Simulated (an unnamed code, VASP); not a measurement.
# InAs: VASP beside the unnamed code, part 2 of 2

One calculation is typed for both programs; each brings its own data sets. How far apart do they land? Of the first pair: The structure shown is the end of the unnamed-code relaxation below.

VASP 6.6.1 and the unnamed code.

So far. Step 4 (Side by side): The largest component of a force difference here is 2 meV/Å.

## Step 6: VASP: single point, LDA, pair 2

Level of this step: LDA; plane waves and PAW (As, In_d) (VASP).

The same cell, functional (in two slightly different forms), mesh and smearing now go to VASP, with its own data sets.

The input, INCAR:

```
SYSTEM = InAs
PREC = Accurate
ENCUT = 500
EDIFF = 1E-06
NELM = 120
ISMEAR = 1
SIGMA = 0.2
LREAL = .FALSE.
ALGO = Normal
GGA = CA
NBANDS = 15
LORBIT = 11
LWAVE = .FALSE.
LCHARG = .FALSE.
ISIF = 2
LASPH = .TRUE.
GGA_COMPAT = .FALSE.
EFERMI = MIDGAP
KPAR = 2
```

The input, POSCAR:

```
InAs
1.0
   -0.1280182344      3.0054098797      3.0054098797
    3.0054098797     -0.1280182344      3.0054098797
    3.0054098797      3.0054098797     -0.1280182344
As In
1 1
Direct
    0.7465720548      0.7465720548      0.7465720548
    0.0034279452      0.0034279452      0.0034279452
```

The input, KPOINTS:

```
Automatic mesh
0
Gamma
12 12 12
0 0 0
```

Potentials, in the order of the species: As and In_d (LDA family, release 64).

The run is started by

```bash
$ mpirun -np 2 vasp_std
```

Numbers of over 12 decimals in the logs are rounded to 6 here.

Log:

```text
[... set-up lines as in an earlier step ...]
 entering main loop
       N       E                     dE             d eps       ncg     rms          rms(c)
DAV:   1     0.111323981768E+03    0.11132E+03   -0.81997E+03  5698   0.125E+03
DAV:   2    -0.136171279220E+01   -0.11269E+03   -0.10840E+03  6104   0.298E+02
DAV:   3    -0.905854140719E+01   -0.76968E+01   -0.76494E+01  7273   0.794E+01
DAV:   4    -0.926066562808E+01   -0.20212E+00   -0.20206E+00  6806   0.145E+01
[...]
DAV:  11    -0.897057791782E+01   -0.56243E-05   -0.27885E-05  8625   0.959E-02    0.467E-02
DAV:  12    -0.897057517349E+01    0.27443E-05   -0.47246E-06  6893   0.263E-02    0.527E-03
DAV:  13    -0.897057521563E+01   -0.42143E-07   -0.70879E-07  4075   0.522E-03
   1 F= -.89705752E+01 E0= -.89706884E+01  d E =0.339490E-03
```

OUTCAR, selected parts (step 6):

```text
  Total       -0.9921819     -0.9921819     -0.9921819      0.5210066      0.5210066      0.5210066
  in kB      -27.5218880    -27.5218880    -27.5218880     14.4520715     14.4520715     14.4520715
  external PRESSURE =     -27.5218880 kB  Pullay stress =       0.0000000 kB

 POSITION                                       TOTAL-FORCE (eV/Angst)
 -----------------------------------------------------------------------------------
      4.39194      4.39194      4.39194        -0.002222     -0.002222     -0.002222
      0.02017      0.02017      0.02017         0.002222      0.002222      0.002222
 -----------------------------------------------------------------------------------
    total drift:                               -0.000146     -0.000146     -0.000146

  FREE ENERGIE OF THE ION-ELECTRON SYSTEM (eV)
  ---------------------------------------------------
  free  energy   TOTEN  =        -8.9705752156 eV

  energy  without entropy=       -8.9709147055  energy(sigma->0) =       -8.97068838

[... 1 part as in an earlier step ...]

[... 2 further parts left out ...]
[key lines of the parts left out:]
E-fermi :   4.0666
```

The run ends at a pressure of -2.75 GPa, with forces up to 0.0038 eV/Å.

## Step 7: Side by side

What differs besides the data sets and the points named for the pairs above, as far as they apply: the data sets hold 28 valence electrons in the unnamed code (on its PAW soft_1 files) and 18 in VASP. Total energies have different zeros and are not compared.

The two programs side by side:

| quantity | unnamed code | VASP | difference |
| --- | --- | --- | --- |
| pressure (GPa) | -2.87 | -2.75 | -0.11 |

The largest component of a force difference here is 2 meV/Å.

## Step 8: VASP: zone-centre phonons, LDA

Second derivatives magnify differences that forces hide, and they need a tight electronic threshold. The cell compared in this pair holds 54.70 Å³, against 57.76 Å³ for the pair before.

Edit INCAR of step 6 so:

```diff
@@ -3,3 +3,3 @@
 ENCUT = 500
-EDIFF = 1E-06
+EDIFF = 1E-08
 NELM = 120
@@ -15,5 +15,5 @@
 ISIF = 2
+IBRION = 8
 LASPH = .TRUE.
 GGA_COMPAT = .FALSE.
-EFERMI = MIDGAP
 KPAR = 2
```

The input, POSCAR:

```
InAs
1.0
    0.0000000000      3.0129116482      3.0129116482
    3.0129116482      0.0000000000      3.0129116482
    3.0129116482      3.0129116482      0.0000000000
As In
1 1
Direct
    0.7500000000      0.7500000000      0.7500000000
    0.0000000000      0.0000000000      0.0000000000
```

KPOINTS is that of step 6.

The run is started by

```bash
$ mpirun -np 2 vasp_std
```

Log:

```text
[... set-up lines as in an earlier step ...]
 entering main loop
       N       E                     dE             d eps       ncg     rms          rms(c)
DAV:   1     0.112355745068E+03    0.11236E+03   -0.81587E+03  2174   0.126E+03
DAV:   2    -0.136244303308E+01   -0.11372E+03   -0.10908E+03  2293   0.305E+02
DAV:   3    -0.913797160708E+01   -0.77755E+01   -0.77313E+01  2832   0.803E+01
DAV:   4    -0.933809396496E+01   -0.20012E+00   -0.20007E+00  2622   0.144E+01
[...]
DAV:  12    -0.902956892808E+01    0.23378E-05   -0.49051E-06  3172   0.299E-02    0.694E-03
DAV:  13    -0.902956897455E+01   -0.46474E-07   -0.67824E-07  2797   0.487E-03    0.173E-03
DAV:  14    -0.902956897059E+01    0.39668E-08   -0.23547E-08  2691   0.233E-03
   1 F= -.90295690E+01 E0= -.90297010E+01  d E =0.395967E-03
 Linear response reoptimize wavefunctions to high precision
DAV:   1    -0.902956897090E+01   -0.30946E-09   -0.35102E-09  2301   0.105E-03
DAV:   2    -0.902956897099E+01   -0.91859E-10   -0.95480E-10  1551   0.249E-04
 Linear response DOF=           2
 Linear response progress:
[...]
RMM:  11    -0.461621598773E-01    0.10437E-07   -0.43769E-08 18073   0.726E-05    0.218E-05
RMM:  12    -0.461621732604E-01   -0.13383E-07    0.91375E-09 16741   0.315E-05    0.821E-06
RMM:  13    -0.461621719093E-01    0.13511E-08   -0.21143E-08 17595   0.189E-05    0.209E-06
 first order change of Fermi-energy   0.30523E-03
 force on displaced ion       1 direction 1 :  -7.683  -0.000  -0.000
 Linear response progress:
  Degree of freedom:   2/  2
       N       E                     dE             d eps       ncg     rms          rms(c)
RMM:   1    -0.235376407876E+00   -0.23538E+00   -0.87546E-02 11351   0.494E+00
RMM:   2    -0.237864710439E+00   -0.24883E-02   -0.13639E-02 14242   0.105E+00    0.795E-02
RMM:   3    -0.237834911917E+00    0.29799E-04   -0.16100E-03 15459   0.326E-01    0.388E-02
RMM:   4    -0.237653412213E+00    0.18150E-03   -0.16510E-04 15815   0.108E-01    0.205E-02
[...]
RMM:  12    -0.237617370817E+00   -0.44506E-07    0.20012E-07 17248   0.102E-04    0.797E-06
RMM:  13    -0.237617390038E+00   -0.19221E-07    0.66302E-08 18041   0.683E-05    0.262E-06
RMM:  14    -0.237617398246E+00   -0.82076E-08    0.66112E-08 18200   0.516E-05    0.258E-06
 first order change of Fermi-energy  -0.45078E-04
 force on displaced ion       2 direction 1 :  -7.637   0.000   0.000
 Linear response finished
```

OUTCAR, selected parts (step 8):

```text
  Total        0.0550145      0.0550145      0.0550145     -0.0000000     -0.0000000      0.0000000
  in kB        1.6113826      1.6113826      1.6113826     -0.0000000     -0.0000000      0.0000000
  external PRESSURE =       1.6113826 kB  Pullay stress =       0.0000000 kB

 POSITION                                       TOTAL-FORCE (eV/Angst)
 -----------------------------------------------------------------------------------
      4.51937      4.51937      4.51937         0.000000      0.000000      0.000000
      0.00000      0.00000      0.00000        -0.000000     -0.000000     -0.000000
 -----------------------------------------------------------------------------------
    total drift:                                0.000000      0.000000      0.000000

[... 2 further parts left out ...]
```

## Step 9: unnamed code: zone-centre phonons, LDA

The same cell, functional (in two slightly different forms), mesh and smearing now go to the unnamed code, which takes its cutoff from its data sets.

The cell is taken from a series of runs on this material, whose earlier steps may have relaxed, scaled, displaced or heated it; both programs get it as it stands.

The input, input.yaml:

```yaml
crystal:
  lattice:
    - [0.0, 3.0129116482, 3.0129116482]
    - [3.0129116482, 0.0, 3.0129116482]
    - [3.0129116482, 3.0129116482, 0.0]
  atoms:
    - { symbol: As, position: [0.75, 0.75, 0.75] }
    - { symbol: In, position: [0.0, 0.0, 0.0] }
kpoints:
  mp_grid: { grid: [12, 12, 12] }
hamiltonian:
  xc: lda
  pseudopotentials: { kind: paw, paw: { folder: soft_1 }, xc_functional: pbe }
scf:
  occupations: { method: methfessel_paxton, width: 0.2 }
output:
  eigenvalues: true
phonons:
  method: dfpt
```

The run is started by

```bash
$ dft run input.yaml --threads 4 --pin off --max-ram 10240MiB --backend cpu --events-out ev --progress --plain --runs-dir out
```

Log:

```text
zone centre: on kpoints.mp_grid the ground state, and the responses unless they are solved on pairs of k-points, stand on 163 of the mesh's 1728 k-points, reduced under 8 symmetry operations, with k and −k counted as one. Each operation leaves every solved displacement unchanged or reverses it
[...]
Crystal: 2 atoms, lattice volume = 54.700 Å³
[...]
k mesh reduced under 8 symmetry operations, with k and −k counted as one. Each operation leaves every solved displacement unchanged or reverses it
  ASR residual: 6.753e-5 → 0.000e0 eV/Å²; symmetrization residual: 1.969e-5 eV/Å²
  ASR residual per site (eV/Å²): 4.23e-5 6.75e-5
  Γ frequencies (cm⁻¹): 0.00 0.00 0.00 213.70 213.70 213.70
  non-analytic LO–TO correction: not included (Born effective charges unavailable; polar crystals: no LO–TO splitting at Γ)
[key lines of the parts left out:]
SCF converged after 9 iterations
Free energy (F): -10231.302168 eV
Fermi energy:    7.541920 eV
```

Wall time 14 s (4 threads of Arm Neoverse V1, shared host); peak memory 0.72 GiB.

## Step 10: Differences

What differs besides the data sets and the points named for the pairs above, as far as they apply: the data sets hold 28 valence electrons in the unnamed code (on its PAW soft_1 files) and 18 in VASP. Total energies have different zeros and are not compared.

Both answers:

| quantity | unnamed code | VASP | difference |
| --- | --- | --- | --- |
| optical mode 1 to 3 (cm⁻¹) | 213.7 | 214.4 | -0.33 % |

Modes are paired by rising frequency, not by their patterns, so a pair may set unlike modes beside each other; they are those without the splitting of longitudinal modes.

## Step 11: What came out

```yaml
difference_in_pressure_single_point_lda_pair_1: -0.12 GPa
difference_in_pressure_single_point_lda_pair_2: -0.11 GPa
r_m_s_difference_of_the_optical_zone_centre_modes_each_program_s_sorted_by_frequency_zone_centre_phonons_lda: 0.72 cm⁻¹
```

The difference in pressure is -0.12 GPa (single point, LDA, pair 1), within the 1 GPa picked in this series as the mark of a large difference. The data sets hold unlike numbers of valence electrons (28 in the unnamed code and 18 in VASP), so part of the differences may come from the potentials. 2 further pairs of this series are not shown here. How closely two codes agree says nothing of how well the functional describes the real material.

[Lines on the potential files, build, host, timing and source positions are cut from VASP's logs without a mark.]

[Logs are printed without paths, hosts, clocks, repeated set-up lines and the standing remarks that a program may print on its own settings, such as how far it seeks lower states.]

[Hosts, paths, dates, database ids (printed as entryN), source tags and the programs' standing remarks are cut or masked in the printed files.]

[VASP runs that did not converge can be left out without a line of their own.]
